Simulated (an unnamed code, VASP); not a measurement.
# Cross-check of TaC between VASP and the unnamed code, part 2 of 2

Aim: how closely do two programs agree when they are given the same cell, functional and k mesh? The cell is taken from a series of runs on this material, whose earlier steps may have relaxed, scaled, displaced or heated it; both programs get it as it stands.

VASP 6.6.1 and the unnamed code.

So far: Starting point; the unnamed code: zone-centre phonons, LDA, pair 1; VASP: zone-centre phonons, LDA, pair 1; Side by side.

## (5) VASP: zone-centre phonons, LDA, pair 2

Level of this step: LDA; plane waves and PAW (C, Ta_pv) (VASP).

Second derivatives magnify differences that forces hide, and they need a tight electronic threshold. The cell compared in this pair holds 20.08 Å³, against 21.50 Å³ for the pair before.

Contents of INCAR:

```
SYSTEM = TaC
PREC = Accurate
ENCUT = 600
EDIFF = 1E-08
NELM = 120
ISMEAR = 1
SIGMA = 0.2
LREAL = .FALSE.
ALGO = Normal
GGA = CA
NBANDS = 13
LASPH = .TRUE.
LORBIT = 11
LWAVE = .FALSE.
LCHARG = .FALSE.
ISIF = 2
IBRION = 8
GGA_COMPAT = .FALSE.
KPAR = 2
```

Contents of POSCAR:

```
TaC
1.0
    0.0000000000      2.1186090029      2.2365317466
    2.1186090029      0.0000000000      2.2365317466
    2.1186090029      2.1186090029      0.0000000000
C Ta
1 1
Direct
    0.5000000000      0.5000000000      0.5000000000
    0.0000000000      0.0000000000      0.0000000000
```

Contents of KPOINTS:

```
Automatic mesh
0
Gamma
16 16 16
0 0 0
```

The projector-augmented-wave data sets are C and Ta_pv (LDA family, release 64).

Launch:

```bash
> mpirun -np 2 vasp_std
```

Numbers of over 12 decimals in the logs are rounded to 6 here.

Output:

```text
[... set-up lines as in an earlier step ...]
 entering main loop
       N       E                     dE             d eps       ncg     rms          rms(c)
DAV:   1     0.885195313743E+02    0.88520E+02   -0.87500E+03  9074   0.128E+03
DAV:   2    -0.245028296294E+02   -0.11302E+03   -0.10782E+03 10722   0.323E+02
DAV:   3    -0.275519996328E+02   -0.30492E+01   -0.30193E+01 11250   0.472E+01
DAV:   4    -0.275739857919E+02   -0.21986E-01   -0.21975E-01  9999   0.428E+00
[...]
DAV:  12    -0.240440337135E+02    0.46372E-06   -0.32826E-06 10909   0.170E-02    0.344E-03
DAV:  13    -0.240440336587E+02    0.54743E-07   -0.19107E-07 10749   0.311E-03    0.161E-03
DAV:  14    -0.240440336617E+02   -0.29484E-08   -0.55271E-09  6853   0.874E-04
   1 F= -.24044034E+02 E0= -.24043722E+02  d E =-.934980E-03
 Linear response reoptimize wavefunctions to high precision
DAV:   1    -0.240440336617E+02   -0.15461E-10   -0.80419E-10  7901   0.325E-04
 Linear response DOF=           4
 Linear response progress:
  Degree of freedom:   1/  4
[...]
RMM:  10    -0.161860883128E+00   -0.40881E-06   -0.81321E-08 32632   0.352E-04    0.192E-05
RMM:  11    -0.161861107715E+00   -0.22459E-06   -0.39818E-08 33732   0.201E-04    0.369E-06
RMM:  12    -0.161861099577E+00    0.81382E-08   -0.16927E-08 33772   0.124E-04    0.173E-06
 first order change of Fermi-energy   0.96317E-04
 force on displaced ion       2 direction 1 : -21.312   0.000   0.000
 Linear response progress:
  Degree of freedom:   4/  4
       N       E                     dE             d eps       ncg     rms          rms(c)
RMM:   1    -0.141220442450E+00   -0.14122E+00    0.10379E+01  9516   0.250E+01
RMM:   2    -0.169737949775E+00   -0.28518E-01   -0.27874E-02 14294   0.156E+00    0.971E-02
RMM:   3    -0.168969876147E+00    0.76807E-03   -0.12758E-03 16486   0.249E-01    0.488E-02
RMM:   4    -0.168387070021E+00    0.58281E-03   -0.16413E-04 17729   0.893E-02    0.185E-02
[...]
RMM:  12    -0.168186901187E+00   -0.59073E-07   -0.15792E-07 19125   0.911E-05    0.890E-07
RMM:  13    -0.168186920470E+00   -0.19283E-07   -0.75541E-08 18868   0.631E-05    0.546E-07
RMM:  14    -0.168186927739E+00   -0.72695E-08   -0.48057E-08 18099   0.477E-05    0.203E-07
 first order change of Fermi-energy  -0.10507E-04
 force on displaced ion       2 direction 3 :   0.000   0.000 -10.198
 Linear response finished
```

From OUTCAR (step 5):

```text
  Total        6.1057011      6.1057011      0.2389471      0.0000000     -0.0000000     -0.0000000
  in kB      487.2360692    487.2360692     19.0680219      0.0000000     -0.0000000     -0.0000000
  external PRESSURE =     331.1800535 kB  Pullay stress =       0.0000000 kB

 POSITION                                       TOTAL-FORCE (eV/Angst)
 -----------------------------------------------------------------------------------
      2.11861      2.11861      2.23653        -0.000000     -0.000000      0.000000
      0.00000      0.00000      0.00000         0.000000      0.000000     -0.000000
 -----------------------------------------------------------------------------------
    total drift:                                0.000000      0.000000      0.000000

[... 2 further parts left out ...]
```

## (6) the unnamed code: zone-centre phonons, LDA, pair 2

The same cell, functional (in two slightly different forms), mesh and smearing now go to the unnamed code, which takes its cutoff from its data sets.

The cell is taken from a series of runs on this material, whose earlier steps may have relaxed, scaled, displaced or heated it; both programs get it as it stands.

Contents of input.yaml:

```yaml
crystal:
  lattice:
    - [0.0, 2.1186090029, 2.2365317466]
    - [2.1186090029, 0.0, 2.2365317466]
    - [2.1186090029, 2.1186090029, 0.0]
  atoms:
    - { symbol: C, position: [0.5, 0.5, 0.5] }
    - { symbol: Ta, position: [0.0, 0.0, 0.0] }
kpoints:
  mp_grid: { grid: [16, 16, 16] }
hamiltonian:
  xc: lda
  pseudopotentials: { kind: paw, paw: { folder: soft_1 }, xc_functional: pbe }
scf:
  occupations: { method: methfessel_paxton, width: 0.2 }
output:
  eigenvalues: true
phonons:
  method: dfpt
```

Launch:

```bash
> dft run input.yaml --threads 4 --pin off --max-ram 10240MiB --backend cpu --events-out ev --progress --plain --runs-dir out
```

Output:

```text
zone centre: on kpoints.mp_grid the ground state, and the responses unless they are solved on pairs of k-points, stand on 621 of the mesh's 4096 k-points, reduced under 8 symmetry operations, with k and −k counted as one. Each operation leaves every solved displacement unchanged or reverses it
[...]
Crystal: 2 atoms, lattice volume = 20.077 Å³
[...]
k-point 2: bands = [... 5 lower, 18.4473, 18.7766, 19.1971, 20.8258, 21.0604, 22.0635, 24.3064, 25.3041, ... 4 higher]
  k-point 620: bands = [... 5 lower, 16.6285, 16.7218, 20.2573, 20.2573, 24.6982, 26.3796, 26.3796, 29.2138, ... 4 higher]
[...]
ASR residual: 5.858e-5 → 0.000e0 eV/Å²; symmetrization residual: 1.239e-6 eV/Å²
  ASR residual per site (eV/Å²): 3.29e-5 5.86e-5
  Γ frequencies (cm⁻¹): 0.00 0.00 0.00 494.91 714.61 714.61
[...]
[key lines of the parts left out:]
SCF converged after 8 iterations
Free energy (F): -9927.504463 eV
Fermi energy:    21.699318 eV
```

The job ended after 21 s (4 threads of Intel Xeon at 2.70GHz, shared host; peak memory 0.81 GiB).

## (7) Differences

What differs besides the data sets and the points named for the pairs above, as far as they apply: the data sets hold 17 valence electrons in the unnamed code (on its PAW soft_1 files) and 15 in VASP. Total energies have different zeros and are not compared.

Compared:

```tsv
quantity	unnamed code	VASP	difference
optical mode 1 (cm⁻¹)	494.9	496.2	-0.25 %
optical mode 2 to 3 (cm⁻¹)	714.6	717.3	-0.38 %
```

Modes are paired by rising frequency, not by their patterns, so a pair may set unlike modes beside each other; they are those without the splitting of longitudinal modes.

## (8) Outcome

```
r.m.s. difference of the optical zone-centre modes, each program's sorted by frequency (zone-centre phonons, LDA, pair 1) : 2.2 cm⁻¹
r.m.s. difference of the optical zone-centre modes, each program's sorted by frequency (zone-centre phonons, LDA, pair 2) : 2.3 cm⁻¹
```

The r.m.s. difference of the optical zone-centre modes, each program's sorted by frequency is 2.2 cm⁻¹ (zone-centre phonons, LDA, pair 1). The data sets hold unlike numbers of valence electrons (17 in the unnamed code and 15 in VASP), so part of the differences may come from the potentials. How closely two codes agree says nothing of how well the functional describes the real material.

[Lines on the potential files, build, host, timing and source positions are cut from VASP's logs without a mark.]

[Logs are printed without paths, hosts, clocks, repeated set-up lines and the standing remarks that a program may print on its own settings, such as how far it seeks lower states.]

[Hosts, paths, dates, database ids (printed as entryN), source tags and the programs' standing remarks are cut or masked in the printed files.]

[VASP runs that did not converge can be left out without a line of their own.]
